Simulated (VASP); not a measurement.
# BaFeO3 (Pm-3m) in VASP: single point with PBEsol

Aim: the single point of BaFeO3 with PBEsol.

Program: VASP 6.6.1. These are calculated values, not measurements. Logs are shortened: lines on timing, memory, paths and dates and some standing lists are left out, and cuts for length are marked.

## Step 1: The cell of the first run

It takes space group Pm-3m (No. 221, cubic). The conventional cell has a = 3.885 Å, b = 3.885 Å, c = 3.885 Å, α = 90.00°, β = 90.00°, γ = 90.00°. Ba (site symmetry m-3m) has 12 O at 2.75 Å and 8 Fe at 3.36 Å within 3.6 Å. Fe (site symmetry m-3m) has 6 O at 1.94 Å within 2.6 Å. O (site symmetry 4/mmm) has 2 Fe at 1.94 Å within 2.6 Å.

## Step 2: Single point, PBEsol, collinear spin, ferromagnetic start

POSCAR reads:

```
BaFeO3
1.0
    3.8846583487      0.0000000000      0.0000000000
    0.0000000000      3.8846583487      0.0000000000
    0.0000000000      0.0000000000      3.8846583487
Ba Fe O
1 1 3
Direct
    0.0000000000      0.0000000000      0.0000000000
    0.5000000000      0.5000000000      0.5000000000
    0.5000000000      0.5000000000      0.0000000000
    0.0000000000      0.5000000000      0.5000000000
    0.5000000000      0.0000000000      0.5000000000
```

INCAR.step1 reads:

```
PREC     = Accurate       # precision mode
ENCUT    = 520            # plane-wave cutoff, eV
EDIFF    = 1E-7           # SCF threshold, eV
ISMEAR   = 0              # smearing method
SIGMA    = 0.1            # smearing width, eV
LREAL    = F              # projectors in reciprocal space
LASPH    = T              # aspherical terms in the spheres
NELM     = 150            # most SCF steps
ALGO     = Normal         # electronic algorithm
ISIF     = 2              # what is computed and relaxed
LWAVE    = F              # write WAVECAR
LCHARG   = T              # write CHGCAR
ISPIN    = 2              # spin polarisation
MAGMOM   = 0 2.92 0.18 0.18 0.18 # initial moments
LMAXMIX  = 4              # l up to which the mixer works
GGA      = PS             # functional
NBANDS   = 30             # bands
```

KPOINTS.step1 reads:

```
Automatic mesh
0
Gamma
  10 10 10
```

INCAR.step2 reads:

```
PREC     = Accurate       # precision mode
ENCUT    = 520            # plane-wave cutoff, eV
EDIFF    = 1E-7           # SCF threshold, eV
ISMEAR   = -5             # smearing method
SIGMA    = 0.1            # smearing width, eV
LREAL    = F              # projectors in reciprocal space
LASPH    = T              # aspherical terms in the spheres
NELM     = 150            # most SCF steps
ALGO     = Normal         # electronic algorithm
ISIF     = 2              # what is computed and relaxed
LWAVE    = F              # write WAVECAR
LCHARG   = F              # write CHGCAR
ISPIN    = 2              # spin polarisation
MAGMOM   = 0 2.92 0.18 0.18 0.18 # initial moments
LORBIT   = 11             # projections on sites
LMAXMIX  = 4              # l up to which the mixer works
GGA      = PS             # functional
NBANDS   = 30             # bands
NEDOS    = 2001           # points of the DOS
ICHARG   = 11             # starting density
```

KPOINTS.step2 reads:

```
Automatic mesh
0
Gamma
  15 15 15
```

Potentials or basis: VASP PAW PBE potentials, release 64 (Ba_sv, Fe, O).

The run is started by

```bash
cat potpaw_PBE.64/Ba_sv/POTCAR potpaw_PBE.64/Fe/POTCAR potpaw_PBE.64/O/POTCAR > POTCAR
cp INCAR.step1 INCAR
cp KPOINTS.step1 KPOINTS
mpirun -np 1 vasp_std > vasp.out
cp INCAR.step2 INCAR
cp KPOINTS.step2 KPOINTS
mpirun -np 1 vasp_std > vasp.out
```

OUTCAR:

```text
PREC = Accurate
   ENCUT = 520
   EDIFF = 1E-7
   ISMEAR = -5
   LREAL = F
   LASPH = T
   NELM = 150
   ISIF = 2
   ISPIN = 2
   LORBIT = 11
   GGA = PS
   ICHARG = 11

 ion  position               nearest neighbor table
   1  0.000  0.000  0.000-   3 2.75   4 2.75   5 2.75   4 2.75   5 2.75   3 2.75   4 2.75   4 2.75
                             3 2.75   5 2.75   5 2.75   3 2.75   2 3.36   2 3.36   2 3.36   2 3.36
   2  0.500  0.500  0.500-   3 1.94   4 1.94   5 1.94   3 1.94   5 1.94   4 1.94   1 3.36   1 3.36
                             1 3.36   1 3.36   1 3.36   1 3.36   1 3.36   1 3.36
   3  0.500  0.500  0.000-   2 1.94   2 1.94   1 2.75   1 2.75   1 2.75   1 2.75
   4  0.000  0.500  0.500-   2 1.94   2 1.94   1 2.75   1 2.75   1 2.75   1 2.75
   5  0.500  0.000  0.500-   2 1.94   2 1.94   1 2.75   1 2.75   1 2.75   1 2.75

  LATTYP: Found a simple cubic cell.
 ALAT       =     3.8846583487

  Lattice vectors:

 A1 = (   3.8846583487,   0.0000000000,   0.0000000000)
 A2 = (   0.0000000000,   3.8846583487,   0.0000000000)
 A3 = (   0.0000000000,   0.0000000000,   3.8846583487)

Analysis of symmetry for initial positions (statically):
=====================================================================
 Subroutine PRICEL returns:
 Original cell was already a primitive cell.

 Routine SETGRP: Setting up the symmetry group for a
 simple cubic supercell.

 Subroutine GETGRP returns: Found 48 space group operations
 (whereof 48 operations were pure point group operations)
 out of a pool of 48 trial point group operations.

The static configuration has the point symmetry O_h .

Analysis of symmetry for dynamics (positions and initial velocities):
=====================================================================
 Subroutine PRICEL returns:
 Original cell was already a primitive cell.

 Routine SETGRP: Setting up the symmetry group for a
 simple cubic supercell.

 Subroutine GETGRP returns: Found 48 space group operations
 (whereof 48 operations were pure point group operations)
 out of a pool of 48 trial point group operations.

The dynamic configuration has the point symmetry O_h .

Analysis of structural, dynamic, and magnetic symmetry:
=====================================================================
 Subroutine PRICEL returns:
 Original cell was already a primitive cell.

 Routine SETGRP: Setting up the symmetry group for a
 simple cubic supercell.

 Subroutine GETGRP returns: Found 48 space group operations
 (whereof 48 operations were pure point group operations)
 out of a pool of 48 trial point group operations.

The overall configuration has the point symmetry O_h .

 Subroutine INISYM returns: Found 48 space group operations
 (whereof 48 operations are pure point group operations),
 and found     1 'primitive' translations

----------------------------------------------------------------------------------------

                                     Primitive cell

  volume of cell :      58.6217

  direct lattice vectors                    reciprocal lattice vectors
     3.884658349  0.000000000  0.000000000     0.257422895  0.000000000  0.000000000
     0.000000000  3.884658349  0.000000000     0.000000000  0.257422895  0.000000000
     0.000000000  0.000000000  3.884658349     0.000000000  0.000000000  0.257422895

  length of vectors
     3.884658349  3.884658349  3.884658349     0.257422895  0.257422895  0.257422895

  position of ions in fractional coordinates (direct lattice)
     0.000000000  0.000000000  0.000000000
     0.500000000  0.500000000  0.500000000
     0.500000000  0.500000000  0.000000000
     0.000000000  0.500000000  0.500000000
     0.500000000  0.000000000  0.500000000

  ion indices of the primitive-cell ions
   primitive index   ion index
                 1           1
                 2           2
                 3           3
                 4           4
                 5           5

----------------------------------------------------------------------------------------

 KPOINTS: Automatic mesh

Automatic generation of k-mesh.
 Grid dimensions read from file:
[... 27 lines left out ...]
  0.200000  0.000000  0.000000      6.000000
  0.266667  0.000000  0.000000      6.000000
  0.333333  0.000000  0.000000      6.000000
[... 16 lines left out ...]
  0.266667  0.200000  0.000000     24.000000
  0.333333  0.200000  0.000000     24.000000
 [... further k-points ...]
   k-points           NKPTS =    120   k-points in BZ     NKDIM =    120   number of bands    NBANDS=     30
   number of dos      NEDOS =   2001   number of ions     NIONS =      5
   total plane-waves  NPLWV =  27000
   dimension x,y,z NGX =    30 NGY =   30 NGZ =   30
   dimension x,y,z NGXF=    60 NGYF=   60 NGZF=   60
   ions per type =               1   1   3
   NGX,Y,Z   is equivalent  to a cutoff of  12.84, 12.84, 12.84 a.u.
   NGXF,Y,Z  is equivalent  to a cutoff of  25.68, 25.68, 25.68 a.u.
 SYSTEM =  unknown system
   PREC   = accura    normal or accurate (medium, high low for compatibility)
   ISTART =      0    job   : 0-new  1-cont  2-samecut
   ICHARG =     11    charge: 1-file 2-atom 10-const
   ISPIN  =      2    spin polarized calculation?
   LNONCOLLINEAR =      F non collinear calculations
   LSORBIT =      F    spin-orbit coupling
   LASPH  =      T    aspherical Exc in radial PAW
   ENCUT  =  520.0 eV  38.22 Ry    6.18 a.u.   7.22  7.22  7.22*2*pi/ulx,y,z
   NELM   =    150;   NELMIN=  2; NELMDL=  0     # of ELM steps
   EDIFF  = 0.1E-06   stopping-criterion for ELM
   LREAL  =      F    real-space projection
   EDIFFG = 0.1E-05   stopping-criterion for IOM
   NSW    =      0    number of steps for IOM
   IBRION =     -1    ionic relax: 0-MD 1-quasi-New 2-CG
   NFREE  =      0    steps in history (QN), initial steepest desc. (CG)
   ISIF   =      2    stress and relaxation
   ISYM   =      2    0-nonsym 1-usesym 2-fastsym
   POTIM  = 0.5000    time-step for ionic-motion
   TEBEG  =    0.0;   TEEND  =   0.0 temperature during run
   PSTRESS=    0.0 pullay stress
   NELECT =      36.0000    total number of electrons
   NUPDOWN=      -1.0000    fix difference up-down
   EMIN   =  10.00;   EMAX   =-10.00  energy-range for DOS
   EFERMI =   0.00;   METHOD = LEGACY
   ISMEAR =    -5;   SIGMA  =   0.10  broadening in eV -4-tet -1-fermi 0-gaus
   EFERMI_NEDOS =   21; number of points for ismear=-14 and -15
   IALGO  =     38    algorithm
   IMIX   =      4    mixing-type and parameters
     AMIX     =   0.40;   BMIX     =  1.00
     AMIX_MAG =   1.60;   BMIX_MAG =  1.00
  volume/ion in A,a.u.               =      11.72        79.12
  Fermi-wavevector in a.u.,A,eV,Ry     =   1.391520  2.629592 26.345347  1.936328
  Thomas-Fermi vector in A             =   2.515351
   LORBIT       =     11    0 simple, 1 ext, 2 COOP (PROOUT), +10 PAW based schemes
   GGA     = PS    functional components
   LHFCALC =     F    Hartree Fock is set to
   AEXX    =    0.0000 exact exchange contribution
   IVDW    =     0    specifies the selected vdW correction
   LEPSILON=     F    determine dielectric tensor
   LRPA    =     F    only Hartree local field effects (RPA)
 spin polarized calculation
 Fermi weights with tetrahedron method with Bloechl corrections
  energy-cutoff  :      520.00
  volume of cell :       58.62
 maximum number of plane-waves:      1604
 NGX is ok and might be reduce to    30

 number of electron      36.0000014 magnetization       3.4759367

 Free energy of the ion-electron system (eV)
  ---------------------------------------------------
  ext. energy  EPLUGINS =         0.00000000
  ---------------------------------------------------
  free energy    TOTEN  =       -36.46871773 eV

  energy without entropy =      -36.46871773  energy(sigma->0) =      -36.46871773

 E-fermi :   3.6162     XC(G=0): -11.8855

 val. band max:        3.6091516105   @ k =   0.2000   0.1333   0.0000
 cond. band min:       3.5670749427   @ k =   0.1333   0.1333   0.0667
 fundamental gap:     -0.0420766677
 Fermi energy:         3.6162056546

 spin component 1

 k-point     1 :       0.0000    0.0000    0.0000
  band No.  band energies     occupation
      1     -21.4460      1.00000
      2     -14.5469      1.00000
      3     -13.4976      1.00000
      4     -13.4976      1.00000
      5      -6.6800      1.00000
      6      -6.6800      1.00000
[... 781 lines left out ...]
     29      18.4105      0.00000
     30      18.5380      0.00000

 [... further k-points ...]

 spin component 2

 k-point     1 :       0.0000    0.0000    0.0000
  band No.  band energies     occupation
      1     -21.4175      1.00000
      2     -14.2563      1.00000
      3     -13.1513      1.00000
      4     -13.1513      1.00000
      5      -6.6351      1.00000
      6      -6.6351      1.00000
[... 781 lines left out ...]
     29      18.7631      0.00000
     30      18.9243      0.00000

 [... further k-points ...]

------------------------ aborting loop because EDIFF is reached ----------------------------------------

  FORCE on cell =-STRESS in cart. coord.  units (eV):
  Direction    XX          YY          ZZ          XY          YZ          ZX
  --------------------------------------------------------------------------------------
  -------------------------------------------------------------------------------------
  Total        1.0114969      1.0114969      1.0114969     -0.0000000     -0.0000000      0.0000000
  in kB       27.6450042     27.6450042     27.6450042     -0.0000000     -0.0000000      0.0000000
  external PRESSURE =      27.6450042 kB  Pullay stress =       0.0000000 kB

 VOLUME and BASIS-vectors are now :
 -----------------------------------------------------------------------------
  energy-cutoff  :      520.00
  volume of cell :       58.62
      direct lattice vectors                 reciprocal lattice vectors
     3.884658349  0.000000000  0.000000000     0.257422895  0.000000000  0.000000000
     0.000000000  3.884658349  0.000000000     0.000000000  0.257422895  0.000000000
     0.000000000  0.000000000  3.884658349     0.000000000  0.000000000  0.257422895

 POSITION                                       TOTAL-FORCE (eV/Angst)
 -----------------------------------------------------------------------------------
      0.00000      0.00000      0.00000         0.000000      0.000000      0.000000
      1.94233      1.94233      1.94233         0.000000      0.000000      0.000000
      1.94233      1.94233      0.00000         0.000000      0.000000      0.000000
      0.00000      1.94233      1.94233         0.000000      0.000000      0.000000
      1.94233      0.00000      1.94233         0.000000      0.000000      0.000000
 -----------------------------------------------------------------------------------
    total drift:                                0.000000      0.000000     -0.000000

  FREE ENERGIE OF THE ION-ELECTRON SYSTEM (eV)
  ---------------------------------------------------
  free  energy   TOTEN  =       -36.4687177258 eV

  energy  without entropy=      -36.4687177258  energy(sigma->0) =      -36.46871773

 total charge

# of ion       s       p       d       tot
------------------------------------------
    1        2.009   5.643   0.387   8.039
    2        0.412   0.650   6.020   7.081
    3        1.565   3.400   0.000   4.965
    4        1.565   3.400   0.000   4.965
    5        1.565   3.400   0.000   4.965
--------------------------------------------------
tot          7.115  16.494   6.407  30.016

 magnetization (x)

# of ion       s       p       d       tot
------------------------------------------
    1        0.002   0.014   0.009   0.024
    2        0.016   0.013   2.783   2.812
    3        0.010   0.154   0.000   0.164
    4        0.010   0.154   0.000   0.164
    5        0.010   0.154   0.000   0.164
--------------------------------------------------
tot          0.048   0.488   2.792   3.328
```

Run time: 3.3 min. Hardware: 1 thread of Intel Xeon 6975P-C (Granite Rapids), shared host; peak memory 0.42 GiB.

What came out:

| Quantity | Value |
| --- | --- |
| Net moment | 3.48 μB per cell |
| Site moments | Ba +0.02; Fe +2.81; O +0.16 μB |
| Valence electrons inside the program's atomic spheres | Ba 8.04; Fe 7.08; O 4.96 |

Levels at points of the mesh, in eV from the Fermi level:
Spin up:
| k point | band 18 | band 19 | band 20 | band 21 | band 22 | band 23 |
| --- | --- | --- | --- | --- | --- | --- |
| (0.00, 0.00, 0.00) | -2.02 | -0.90 | -0.90 | -0.90 | 4.59 | 4.59 |
Spin down:
```tsv
k point	band 14	band 15	band 16	band 17	band 18	band 19
(0.00, 0.00, 0.00)	-0.62	-0.62	-0.62	-0.57	-0.57	-0.57
```

Caveat: the PAW data sets were made with another functional, which shifts forces and pressure a little; spin-orbit coupling is left out, which moves the levels of the heavy elements; a cell with one magnetic atom can't hold antiferromagnetic order, which such compounds often take; semilocal functionals often make such compounds metallic where correlation or magnetic order opens a gap, which also shifts bond lengths.
